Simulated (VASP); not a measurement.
Given:

```
CELL_PARAMETERS angstrom
      0.00000     3.05862     3.05862
      3.05862     0.00000     3.05862
      3.05862     3.05862     0.00000
ATOMIC_POSITIONS crystal
  Cs 0.00000 0.00000 0.00000
  F  0.50000 0.50000 0.50000
```

All values below come from PBE GGA, VASP's PBE PAW potentials (set 64) (plane waves; VASP 6.6.1). Run with 520 eV cut-off, Gaussian smearing of 0.050 eV, potentials Cs_sv F.

Unless said otherwise, spin-orbit coupling is left out, though it shifts the bands of the heavy elements here.

Give the energies of bands 3 to 11 at the high-symmetry points, in eV from the valence-band maximum.

| band | Γ | X | U | L | W |
|---|---|---|---|---|---|
| 3 | -5.06 | -6.15 | -5.98 | -5.81 | -5.84 |
| 4 | -5.06 | -5.50 | -5.60 | -5.12 | -5.84 |
| 5 | -5.06 | -5.50 | -5.37 | -5.12 | -5.30 |
| 6 | -0.28 | -0.14 | -0.40 | -0.75 | -0.62 |
| 7 | -0.28 | -0.14 | -0.35 | -0.64 | -0.09 |
| 8 | -0.28 | 0.00 | -0.05 | -0.64 | -0.09 |
| 9 | 5.26 | 5.82 | 6.64 | 6.61 | 7.57 |
| 10 | 8.06 | 7.52 | 8.41 | 9.24 | 7.57 |
| 11 | 8.06 | 10.54 | 8.86 | 9.24 | 8.51 |

The gap is indirect, 5.26 eV, from the valence maximum at X to the conduction minimum at Γ.

Measured: gap 9.90 eV (computed value off by -4.64 eV), as given by Aguado et al., (1998), arXiv:cond-mat/9809176.

The compound is CsF in the rock salt structure. It was relaxed first, which changed the volume by +5 %.
